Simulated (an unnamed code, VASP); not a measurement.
## SnSb in two plane-wave programs

One calculation is typed for both programs; each brings its own data sets. How far apart do they land? The cell is taken from a series of runs on this material, whose earlier steps may have relaxed, scaled, displaced or heated it; both programs get it as it stands.

Method: plane waves, with VASP 6.6.1 beside it; PBEsol, in the unnamed code.

## (1) The starting structure

The structure is cubic, space group Fm-3m (No. 225). Conventional cell: a = 6.086 Å, b = 6.086 Å, c = 6.086 Å, α = 90.00°, β = 90.00°, γ = 90.00°. Sn has 6 Sb at 3.04 Å nearest. Nearest to Sb lie 6 Sn at 3.04 Å. Farther neighbours are not listed.

Coordinates:

```cif
data_structure
_symmetry_space_group_name_H-M 'P 1'
_symmetry_Int_Tables_number 1
_cell_length_a 4.3036
_cell_length_b 4.3036
_cell_length_c 4.3036
_cell_angle_alpha 60.000
_cell_angle_beta 60.000
_cell_angle_gamma 60.000
_cell_volume 56.36
loop_
_atom_site_label
_atom_site_type_symbol
_atom_site_fract_x
_atom_site_fract_y
_atom_site_fract_z
_atom_site_occupancy
Sn1 Sn 0.00000 0.00000 0.00000 1
Sb2 Sb 0.50000 0.50000 0.50000 1
```

## (2) VASP: zone-centre phonons, PBEsol

Second derivatives magnify differences that forces hide, and they need a tight electronic threshold.

Lines of VASP's logs that name or quote its potential files are left out.

Contents of INCAR:

```
SYSTEM = SnSb
PREC = Accurate
ENCUT = 500
EDIFF = 1E-08
NELM = 120
ISMEAR = 1
SIGMA = 0.2
LREAL = .FALSE.
ALGO = Normal
GGA = PS
NBANDS = 15
LORBIT = 11
LWAVE = .FALSE.
LCHARG = .FALSE.
ISIF = 2
IBRION = 8
LASPH = .TRUE.
GGA_COMPAT = .FALSE.
KPAR = 2
```

Contents of POSCAR:

```
SnSb
1.0
    0.0000000000      3.0430739620      3.0430739620
    3.0430739620      0.0000000000      3.0430739620
    3.0430739620      3.0430739620      0.0000000000
Sn Sb
1 1
Direct
    0.0000000000      0.0000000000      0.0000000000
    0.5000000000      0.5000000000      0.5000000000
```

Contents of KPOINTS:

```
Automatic mesh
0
Gamma
12 12 12
0 0 0
```

PAW data sets: Sn_d and Sb (PBE family, release 64).

Run with:

```
mpirun -np 2 vasp_std
```

Numbers of over 12 decimals in the logs are rounded to 6 here.

Log:

```text
[banner, memory and clock lines left out]
running    2 mpi-ranks, on    1 nodes
 distrk:  each k-point on    1 cores,    2 groups
 distr:  one band on    1 cores,    1 groups

 POSCAR found type information on POSCAR SnSb
 POSCAR found :  2 types and       2 ions
|                                                                             |
|               ----> ADVICE to this user running VASP <----                  |
|                                                                             |
|     You enforced a specific xc type in the INCAR file but a different       |
|     [... a line on the potential file left out ...]
|     I HOPE YOU KNOW WHAT YOU ARE DOING!                                     |
|                                                                             |

 LDA part: xc-table for (Slater+PW92), standard interpolation
 POSCAR, INCAR and KPOINTS ok, starting setup
 FFT: planning ... GRIDC
 FFT: planning ... GRID_SOFT
 FFT: planning ... GRID
 WAVECAR not read
 entering main loop
       N       E                     dE             d eps       ncg     rms          rms(c)
DAV:   1     0.109696687652E+03    0.10970E+03   -0.86747E+03  2167   0.138E+03
DAV:   2    -0.333056907517E+00   -0.11003E+03   -0.10784E+03  2384   0.341E+02
DAV:   3    -0.868336082370E+01   -0.83503E+01   -0.82755E+01  2769   0.856E+01
DAV:   4    -0.888502801006E+01   -0.20167E+00   -0.20161E+00  2491   0.147E+01
DAV:   5    -0.889329091904E+01   -0.82629E-02   -0.82628E-02  3224   0.271E+00    0.269E+00
DAV:   6    -0.886588365909E+01    0.27407E-01   -0.52483E-02  2865   0.304E+00    0.155E+00
DAV:   7    -0.886189415541E+01    0.39895E-02   -0.16113E-02  2895   0.150E+00    0.410E-01
DAV:   8    -0.886140464197E+01    0.48951E-03   -0.18067E-03  2838   0.486E-01    0.599E-02
DAV:   9    -0.886141915350E+01   -0.14512E-04   -0.10828E-04  2783   0.887E-02    0.240E-02
DAV:  10    -0.886142053310E+01   -0.13796E-05   -0.10566E-05  2790   0.413E-02    0.523E-03
DAV:  11    -0.886142101589E+01   -0.48279E-06   -0.65607E-07  2957   0.799E-03    0.292E-03
DAV:  12    -0.886142066943E+01    0.34646E-06   -0.81673E-08  2797   0.408E-03    0.840E-04
DAV:  13    -0.886142073343E+01   -0.64004E-07   -0.14563E-08  1867   0.114E-03    0.258E-04
DAV:  14    -0.886142069974E+01    0.33687E-07   -0.24870E-09  1542   0.631E-04    0.175E-04
DAV:  15    -0.886142070354E+01   -0.37967E-08   -0.33970E-10  1479   0.200E-04
   1 F= -.88614207E+01 E0= -.88611430E+01  d E =-.832994E-03
 Linear response reoptimize wavefunctions to high precision
DAV:   1    -0.886142071013E+01   -0.65888E-08   -0.22802E-10  1570   0.232E-04
DAV:   2    -0.886142071015E+01   -0.23647E-10   -0.47568E-11  1444   0.705E-05
 Linear response DOF=           2
 Linear response progress:
  Degree of freedom:   1/  2
       N       E                     dE             d eps       ncg     rms          rms(c)
RMM:   1    -0.213752687047E+00   -0.21375E+00    0.48015E-01  5899   0.118E+01
RMM:   2    -0.219704863936E+00   -0.59522E-02   -0.13249E-02  8607   0.974E-01    0.489E-02
RMM:   3    -0.219821816692E+00   -0.11695E-03   -0.10065E-03  9269   0.272E-01    0.242E-02
RMM:   4    -0.219770964966E+00    0.50852E-04   -0.84343E-05  9568   0.802E-02    0.101E-02
RMM:   5    -0.219760389973E+00    0.10575E-04   -0.12034E-05  9444   0.280E-02    0.281E-03
RMM:   6    -0.219756438681E+00    0.39513E-05   -0.21284E-06  9689   0.923E-03    0.146E-03
RMM:   7    -0.219752963856E+00    0.34748E-05   -0.60210E-07  9586   0.365E-03    0.463E-04
RMM:   8    -0.219750460472E+00    0.25034E-05    0.60880E-07  9574   0.153E-03    0.116E-04
RMM:   9    -0.219749231037E+00    0.12294E-05    0.70549E-07  9772   0.727E-04    0.503E-05
RMM:  10    -0.219748963016E+00    0.26802E-06    0.93038E-07 10086   0.364E-04    0.769E-06
RMM:  11    -0.219748831271E+00    0.13175E-06    0.75094E-07 10007   0.194E-04    0.950E-06
RMM:  12    -0.219748757172E+00    0.74099E-07    0.43288E-07 10027   0.111E-04    0.828E-06
RMM:  13    -0.219748876819E+00   -0.11965E-06    0.23576E-07  9381   0.696E-05    0.161E-05
RMM:  14    -0.219748708573E+00    0.16825E-06    0.13960E-07  9411   0.478E-05    0.741E-06
RMM:  15    -0.219748620028E+00    0.88544E-07    0.73107E-08  9811   0.332E-05    0.294E-06
RMM:  16    -0.219748598823E+00    0.21205E-07    0.37010E-08  9751   0.230E-05    0.213E-06
RMM:  17    -0.219748587362E+00    0.11461E-07    0.17705E-08  7499   0.185E-05    0.171E-06
RMM:  18    -0.219748554986E+00    0.32376E-07    0.90944E-09  9181   0.174E-05    0.921E-08
 first order change of Fermi-energy  -0.38446E-03
 force on displaced ion       1 direction 1 :  -1.393   0.000   0.000
 Linear response progress:
  Degree of freedom:   2/  2
       N       E                     dE             d eps       ncg     rms          rms(c)
RMM:   1    -0.273728406935E-01   -0.27373E-01    0.12884E-02  8962   0.106E+00
RMM:   2    -0.254190909068E-01    0.19537E-02   -0.20281E-03  8987   0.238E-01    0.442E-02
RMM:   3    -0.255000263728E-01   -0.80935E-04   -0.95300E-05  9230   0.604E-02    0.256E-02
RMM:   4    -0.256238132756E-01   -0.12379E-03   -0.11977E-05  9113   0.248E-02    0.496E-03
RMM:   5    -0.256505572206E-01   -0.26744E-04   -0.67519E-07  9290   0.597E-03    0.992E-04
RMM:   6    -0.256475623334E-01    0.29949E-05   -0.40077E-08  9032   0.200E-03    0.447E-04
RMM:   7    -0.256468885208E-01    0.67381E-06    0.99383E-09  9311   0.447E-04    0.631E-05
RMM:   8    -0.256468641768E-01    0.24344E-07    0.49383E-09  9782   0.962E-05    0.209E-05
RMM:   9    -0.256467585398E-01    0.10564E-06   -0.20618E-08  9625   0.316E-05    0.426E-06
RMM:  10    -0.256467645217E-01   -0.59819E-08   -0.89967E-09  9485   0.115E-05    0.153E-06
 first order change of Fermi-energy   0.64339E-03
 force on displaced ion       2 direction 1 :  -1.438   0.000   0.000
 Linear response finished
```

Hardware: 2 MPI ranks of Intel Xeon Platinum 8488C (Sapphire Rapids), shared host.

Parts of OUTCAR (step 2):

```text
ion  position               nearest neighbor table
   1  0.000  0.000  0.000-   2 3.04   2 3.04   2 3.04   2 3.04   2 3.04   2 3.04
   2  0.500  0.500  0.500-   1 3.04   1 3.04   1 3.04   1 3.04   1 3.04   1 3.04

  LATTYP: Found a face centered cubic cell.
 ALAT       =     6.0861479240

 Subroutine GETGRP returns: Found 48 space group operations
 (whereof 48 operations were pure point group operations)

The static configuration has the point symmetry O_h .

 Found     72 irreducible k-points:

   k-points           NKPTS =     72   k-points in BZ     NKDIM =     72   number of bands    NBANDS=     15

   dimension x,y,z NGX =    32 NGY =   32 NGZ =   32
   dimension x,y,z NGXF=    64 NGYF=   64 NGZF=   64

   ENCUT  =  500.0 eV  36.75 Ry    6.06 a.u.   7.85  7.85  7.85*2*pi/ulx,y,z

   NELECT =      19.0000    total number of electrons

 k-points in reciprocal lattice and weights: Automatic mesh
   0.00000000  0.00000000  0.00000000       0.001
   0.08333333  0.00000000  0.00000000       0.005
   0.16666667  0.00000000  0.00000000       0.005
   0.25000000  0.00000000  0.00000000       0.005
   0.33333333  0.00000000  0.00000000       0.005
   0.41666667  0.00000000  0.00000000       0.005
   0.50000000  0.00000000  0.00000000       0.002
   0.08333333  0.08333333  0.00000000       0.003
   0.16666667  0.08333333  0.00000000       0.014
[...]
-0.33333333  0.50000000  0.16666667       0.007
  -0.25000000  0.50000000  0.25000000       0.003

 average (electrostatic) potential at core
       1 -99.3613       2 -84.8799

  Total        0.0139358      0.0139358      0.0139358      0.0000000     -0.0000000      0.0000000
  in kB        0.3961634      0.3961634      0.3961634      0.0000000     -0.0000000      0.0000000
  external PRESSURE =       0.3961634 kB  Pullay stress =       0.0000000 kB

  energy-cutoff  :      500.00
  volume of cell :       56.36
      direct lattice vectors                 reciprocal lattice vectors
     0.000000000  3.043073962  3.043073962    -0.164307541  0.164307541  0.164307541
     3.043073962  0.000000000  3.043073962     0.164307541 -0.164307541  0.164307541
     3.043073962  3.043073962  0.000000000     0.164307541  0.164307541 -0.164307541

 POSITION                                       TOTAL-FORCE (eV/Angst)
 -----------------------------------------------------------------------------------
      0.00000      0.00000      0.00000        -0.000000     -0.000000     -0.000000
      3.04307      3.04307      3.04307         0.000000      0.000000      0.000000
 -----------------------------------------------------------------------------------
    total drift:                                0.000000     -0.000000     -0.000000

 Eigenvectors and eigenvalues of the dynamical matrix
 ----------------------------------------------------

   1 f  =    2.398819 THz    15.072222 2PiTHz   80.015975 cm-1     9.920712 meV
             X         Y         Z           dx          dy          dz
      0.000000  0.000000  0.000000     0.000000    0.000000   -0.706026
      3.043074  3.043074  3.043074     0.000000    0.000000    0.708186

   2 f  =    2.398819 THz    15.072222 2PiTHz   80.015975 cm-1     9.920712 meV
             X         Y         Z           dx          dy          dz
      0.000000  0.000000  0.000000     0.706026   -0.000000   -0.000000
      3.043074  3.043074  3.043074    -0.708186    0.000000    0.000000

   3 f  =    2.398819 THz    15.072222 2PiTHz   80.015975 cm-1     9.920712 meV
             X         Y         Z           dx          dy          dz
      0.000000  0.000000  0.000000    -0.000000   -0.706026   -0.000000
      3.043074  3.043074  3.043074     0.000000    0.708186    0.000000

   4 f/i=    0.018827 THz     0.118295 2PiTHz    0.628011 cm-1     0.077863 meV
             X         Y         Z           dx          dy          dz
      0.000000  0.000000  0.000000    -0.479945   -0.520750    0.000000
      3.043074  3.043074  3.043074    -0.478481   -0.519162    0.000000

   5 f/i=    0.018827 THz     0.118295 2PiTHz    0.628011 cm-1     0.077863 meV
             X         Y         Z           dx          dy          dz
      0.000000  0.000000  0.000000     0.000000    0.000000    0.708186
      3.043074  3.043074  3.043074     0.000000    0.000000    0.706026

   6 f/i=    0.018827 THz     0.118295 2PiTHz    0.628011 cm-1     0.077863 meV
             X         Y         Z           dx          dy          dz
      0.000000  0.000000  0.000000    -0.520750    0.479945   -0.000000
      3.043074  3.043074  3.043074    -0.519162    0.478481    0.000000

 ELASTIC MODULI CONTR FROM IONIC RELAXATION (kBar)
 Direction    XX          YY          ZZ          XY          YZ          ZX
 --------------------------------------------------------------------------------
 XX           0.0000      0.0000      0.0000      0.0000      0.0000      0.0000
 YY           0.0000      0.0000      0.0000      0.0000      0.0000      0.0000
 ZZ           0.0000      0.0000      0.0000      0.0000      0.0000      0.0000
 XY           0.0000      0.0000      0.0000      0.0000      0.0000      0.0000
 YZ           0.0000      0.0000      0.0000      0.0000      0.0000      0.0000
 ZX           0.0000      0.0000      0.0000      0.0000      0.0000      0.0000
 --------------------------------------------------------------------------------
```

(Part 1 of 2 ends here.)

[Lines on the potential files, build, host, timing and source positions are cut from VASP's logs without a mark.]

[Logs are printed without paths, hosts, clocks, repeated set-up lines and the standing remarks that a program may print on its own settings, such as how far it seeks lower states.]

[Hosts, paths, dates, database ids (printed as entryN), source tags and the programs' standing remarks are cut or masked in the printed files.]

[VASP runs that did not converge can be left out without a line of their own.]
